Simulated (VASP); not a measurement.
# BaCuGe (P1) in VASP: further runs

BaCuGe is run at these levels: PBEsol; tasks: single point.

Program: VASP 6.6.1. These are calculated values, not measurements. Logs are shortened: lines on timing, memory, paths and dates and some standing lists are left out, and cuts for length are marked.

## (1) The cell of the first run

The typed cell holds 3 atoms: a = 4.238 Å, b = 4.233 Å, c = 5.102 Å, α = 89.68°, β = 90.75°, γ = 120.93°.

## (2) Single point, PBEsol

INCAR reads:

```
PREC     = Accurate       # precision mode
ENCUT    = 520            # plane-wave cutoff, eV
EDIFF    = 1E-7           # SCF threshold, eV
ISMEAR   = 0              # smearing method
SIGMA    = 0.1            # smearing width, eV
LREAL    = False          # projectors in reciprocal space
LASPH    = True           # aspherical terms in the spheres
NELM     = 60             # most SCF steps
ALGO     = Normal         # electronic algorithm
ISIF     = 2              # what is computed and relaxed
LWAVE    = False          # write WAVECAR
LCHARG   = False          # write CHGCAR
GGA      = PS             # functional
NBANDS   = 24             # bands
```

KPOINTS reads:

```
regular mesh
0
Gamma
  1 1 1
```

POSCAR reads:

```
BaCuGe
1.0
    4.2380410807     -0.0330206937     -0.0277838925
   -2.1476172999      3.6483019730      0.0118562024
   -0.0331065357     -0.0028010002      5.1016240035
Ba Cu Ge
1 1 1
Direct
   -0.0189919616      0.0265147385      0.0427146185
    0.3783482905      0.6869688337      0.4629441597
    0.6536707949      0.3236807843      0.5342122078
```

Potentials or basis: VASP PAW PBE potentials, release 64 (Ba_sv, Cu, Ge_d).

On the command line:

```bash
$ cat potpaw_PBE.64/Ba_sv/POTCAR potpaw_PBE.64/Cu/POTCAR potpaw_PBE.64/Ge_d/POTCAR > POTCAR
$ mpirun -np 1 vasp_gam > vasp.out
```

OUTCAR:

```text
PREC = Accurate
   ENCUT = 520
   EDIFF = 1E-7
   ISMEAR = 0
   LREAL = False
   LASPH = True
   NELM = 60
   ISIF = 2
   GGA = PS

 ion  position               nearest neighbor table
   1  0.981  0.027  0.043-   2 3.09   2 3.22   3 3.42   2 3.44   3 3.45   3 3.49   3 3.58   3 3.59
                             3 3.64   2 3.66
   2  0.378  0.687  0.463-   3 2.35   3 2.38   3 2.66   1 3.09   1 3.22   1 3.44   1 3.66
   3  0.654  0.324  0.534-   2 2.35   2 2.38   2 2.66   1 3.42   1 3.45   1 3.49   1 3.58   1 3.59
                             1 3.64

  LATTYP: Found a triclinic cell.
 ALAT       =     5.1017321922
 B/A-ratio  =     1.2970777974
 C/A-ratio  =     1.7390146603
 COS(alpha) =     0.0001470952
 COS(beta)  =     0.5741717129
 COS(gamma) =     0.7757206089

  Lattice vectors:

 A1 = (   0.0331065357,   0.0028010002,  -5.1016240035)
 A2 = (   2.1235303165,   3.6180822795,  -5.1175516936)
 A3 = (   0.0903000548,  -7.2607822521,  -5.0975525158)

Analysis of symmetry for initial positions (statically):
=====================================================================
 Subroutine PRICEL returns:
 Original cell was already a primitive cell.

 Routine SETGRP: Setting up the symmetry group for a
 triclinic supercell.

 Subroutine GETGRP returns: Found  1 space group operations
 (whereof  1 operations were pure point group operations)
 out of a pool of  2 trial point group operations.

The static configuration has the point symmetry C_1 .

Analysis of symmetry for dynamics (positions and initial velocities):
=====================================================================
 Subroutine PRICEL returns:
 Original cell was already a primitive cell.

 Routine SETGRP: Setting up the symmetry group for a
 triclinic supercell.

 Subroutine GETGRP returns: Found  1 space group operations
 (whereof  1 operations were pure point group operations)
 out of a pool of  2 trial point group operations.

The dynamic configuration has the point symmetry C_1 .

 Subroutine INISYM returns: Found  1 space group operations
 (whereof  1 operations are pure point group operations),
 and found     1 'primitive' translations

----------------------------------------------------------------------------------------

                                     Primitive cell

  volume of cell :      78.5144

  direct lattice vectors                    reciprocal lattice vectors
     4.238041081 -0.033020694 -0.027783893     0.237055889  0.139540582  0.001614967
    -2.147617300  3.648301973  0.011856202     0.002146575  0.275363188  0.000165116
    -0.033106536 -0.002801000  5.101624003     0.001286039  0.000120005  0.196024425

  length of vectors
     4.238260789  4.233498308  5.101732192     0.275081219  0.275371604  0.196028680

  position of ions in fractional coordinates (direct lattice)
     0.981008038  0.026514738  0.042714618
     0.378348290  0.686968834  0.462944160
     0.653670795  0.323680784  0.534212208

  ion indices of the primitive-cell ions
   primitive index   ion index
                 1           1
                 2           2
                 3           3

----------------------------------------------------------------------------------------

 KPOINTS: regular mesh

Automatic generation of k-mesh.
 Grid dimensions read from file:
 generate k-points for:    1    1    1

 Generating k-lattice:

  Cartesian coordinates                     Fractional coordinates (reciprocal lattice)
     0.237055889  0.139540582  0.001614967     1.000000000 -0.000000000  0.000000000
     0.002146575  0.275363188  0.000165116     0.000000000  1.000000000 -0.000000000
     0.001286039  0.000120005  0.196024425    -0.000000000  0.000000000  1.000000000

  Length of vectors
     0.275081219  0.275371604  0.196028680

  Shift w.r.t. Gamma in fractional coordinates (k-lattice)
     0.000000000  0.000000000  0.000000000

 Subroutine IBZKPT returns following result:
 ===========================================

 Found      1 irreducible k-points:

 Following reciprocal coordinates:
            Coordinates               Weight
  0.000000  0.000000  0.000000      1.000000
   k-points           NKPTS =      1   k-points in BZ     NKDIM =      1   number of bands    NBANDS=     24
   number of dos      NEDOS =    301   number of ions     NIONS =      3
   total plane-waves  NPLWV =  40960
   dimension x,y,z NGX =    32 NGY =   32 NGZ =   40
   dimension x,y,z NGXF=    64 NGYF=   64 NGZF=   80
   ions per type =               1   1   1
   NGX,Y,Z   is equivalent  to a cutoff of  12.55, 12.57, 13.03 a.u.
   NGXF,Y,Z  is equivalent  to a cutoff of  25.10, 25.13, 26.07 a.u.
 SYSTEM =  unknown system
   PREC   = accura    normal or accurate (medium, high low for compatibility)
   ISTART =      0    job   : 0-new  1-cont  2-samecut
   ICHARG =      2    charge: 1-file 2-atom 10-const
   ISPIN  =      1    spin polarized calculation?
   LNONCOLLINEAR =      F non collinear calculations
   LSORBIT =      F    spin-orbit coupling
   LASPH  =      T    aspherical Exc in radial PAW
   ENCUT  =  520.0 eV  38.22 Ry    6.18 a.u.   7.88  7.87  9.49*2*pi/ulx,y,z
   NELM   =     60;   NELMIN=  2; NELMDL= -5     # of ELM steps
   EDIFF  = 0.1E-06   stopping-criterion for ELM
   LREAL  =      F    real-space projection
   EDIFFG = 0.1E-05   stopping-criterion for IOM
   NSW    =      0    number of steps for IOM
   IBRION =     -1    ionic relax: 0-MD 1-quasi-New 2-CG
   NFREE  =      0    steps in history (QN), initial steepest desc. (CG)
   ISIF   =      2    stress and relaxation
   ISYM   =      2    0-nonsym 1-usesym 2-fastsym
   POTIM  = 0.5000    time-step for ionic-motion
   TEBEG  =    0.0;   TEEND  =   0.0 temperature during run
   PSTRESS=    0.0 pullay stress
   NELECT =      35.0000    total number of electrons
   NUPDOWN=      -1.0000    fix difference up-down
   EMIN   =  10.00;   EMAX   =-10.00  energy-range for DOS
   EFERMI =   0.00;   METHOD = LEGACY
   ISMEAR =     0;   SIGMA  =   0.10  broadening in eV -4-tet -1-fermi 0-gaus
   EFERMI_NEDOS =   21; number of points for ismear=-14 and -15
   IALGO  =     38    algorithm
   IMIX   =      4    mixing-type and parameters
     AMIX     =   0.40;   BMIX     =  1.00
     AMIX_MAG =   1.60;   BMIX_MAG =  1.00
  volume/ion in A,a.u.               =      26.17       176.61
  Fermi-wavevector in a.u.,A,eV,Ry     =   1.250588  2.363270 21.279125  1.563972
  Thomas-Fermi vector in A             =   2.384576
   LORBIT       =      0    0 simple, 1 ext, 2 COOP (PROOUT), +10 PAW based schemes
   GGA     = PS    functional components
   LHFCALC =     F    Hartree Fock is set to
   AEXX    =    0.0000 exact exchange contribution
   IVDW    =     0    specifies the selected vdW correction
   LEPSILON=     F    determine dielectric tensor
   LRPA    =     F    only Hartree local field effects (RPA)
 non-spin polarized calculation
 Gauss-broadening in eV      SIGMA  =   0.10
  energy-cutoff  :      520.00
  volume of cell :       78.51
 maximum number of plane-waves:      1064
 NGX is ok and might be reduce to    30
   NGX = 15   NGY = 15   NGZ = 19

 number of electron      34.9999997 magnetization

 Free energy of the ion-electron system (eV)
  ---------------------------------------------------
  ext. energy  EPLUGINS =         0.00000000
  ---------------------------------------------------
  free energy    TOTEN  =        -4.77563075 eV

  energy without entropy =       -4.69710535  energy(sigma->0) =       -4.73636805

 E-fermi :   4.4168     XC(G=0):  -9.7889

 val. band max:        4.1412315502   @ k =   0.0000   0.0000   0.0000
 cond. band min:       4.4335016334   @ k =   0.0000   0.0000   0.0000
 fundamental gap:      0.2922700833
 Fermi energy:         4.4167724036

 k-point     1 :       0.0000    0.0000    0.0000
  band No.  band energies     occupation
      1     -23.0525      2.00000
      2     -20.6860      2.00000
      3     -20.6214      2.00000
      4     -20.5770      2.00000
      5     -20.3636      2.00000
      6     -20.3480      2.00000
      7      -8.6476      2.00000
      8      -8.0689      2.00000
      9      -7.9921      2.00000
     10      -5.8497      2.00000
     11      -0.8576      2.00000
     12      -0.7550      2.00000
     13      -0.1896      2.00000
     14      -0.1088      2.00000
     15      -0.0198      2.00000
     16       3.2058      2.00000
     17       4.1412      1.99990
     18       4.4335      0.81298
     19       4.5101      0.18712
     20       5.7216      0.00000
     21       7.7757      0.00000
     22       8.3620      0.00000
     23       8.6049      0.00000
     24       8.6870      0.00000

------------------------ aborting loop because EDIFF is reached ----------------------------------------

  FORCE on cell =-STRESS in cart. coord.  units (eV):
  Direction    XX          YY          ZZ          XY          YZ          ZX
  --------------------------------------------------------------------------------------
  -------------------------------------------------------------------------------------
  Total        3.8704223      8.1678091      3.6069906     -5.5773163     -0.1664262     -1.6303256
  in kB       78.9804646    166.6736365     73.6048338   -113.8116197     -3.3961193    -33.2686894
  external PRESSURE =     106.4196450 kB  Pullay stress =       0.0000000 kB

 VOLUME and BASIS-vectors are now :
 -----------------------------------------------------------------------------
  energy-cutoff  :      520.00
  volume of cell :       78.51
      direct lattice vectors                 reciprocal lattice vectors
     4.238041081 -0.033020694 -0.027783893     0.237055889  0.139540582  0.001614967
    -2.147617300  3.648301973  0.011856202     0.002146575  0.275363188  0.000165116
    -0.033106536 -0.002801000  5.101624003     0.001286039  0.000120005  0.196024425

 POSITION                                       TOTAL-FORCE (eV/Angst)
 -----------------------------------------------------------------------------------
      4.09919      0.06422      0.19097         0.788367     -0.488792      0.862626
      0.11278      2.49248      2.35940         1.742550      0.521788     -0.404226
      2.05746      1.15780      2.71103        -2.530917     -0.032996     -0.458400
 -----------------------------------------------------------------------------------
    total drift:                               -0.000779      0.000953      0.000241

  FREE ENERGIE OF THE ION-ELECTRON SYSTEM (eV)
  ---------------------------------------------------
  free  energy   TOTEN  =        -4.7756307504 eV

  energy  without entropy=       -4.6971053451  energy(sigma->0) =       -4.73636805
```

Run time: 9.9 s. Hardware: 1 thread of Intel Xeon Platinum 8259CL at 2.50GHz (Skylake/Cascade Lake), shared host; peak memory 0.19 GiB.

What came out:

```
Free energy            : -4.7756 eV
Pressure               : 10.6 GPa
Largest force          : 2.572 eV/Å
Band gap on the k mesh : zero (an odd number of electrons rules out a gap without spin polarisation)
```

Forces on the atoms (eV/Å):
```
Ba   0.788 -0.489  0.863
Cu   1.743  0.522 -0.404
Ge  -2.531 -0.033 -0.458
```

Stress tensor (GPa, compression positive):
```
  7.90 -11.38  -3.33
-11.38  16.67  -0.34
 -3.33  -0.34   7.36
```

Caveat: the k points lie up to 1.73 Å⁻¹ apart, too coarse for converged energies and pressures of a metal; the PAW data sets were made with another functional, which shifts forces and pressure a little; spin-orbit coupling is left out, which moves the levels of the heavy elements.

(Part 1 of 2 ends here.)

The gap in the log of VASP goes by the Fermi energy; the results here count the filled bands.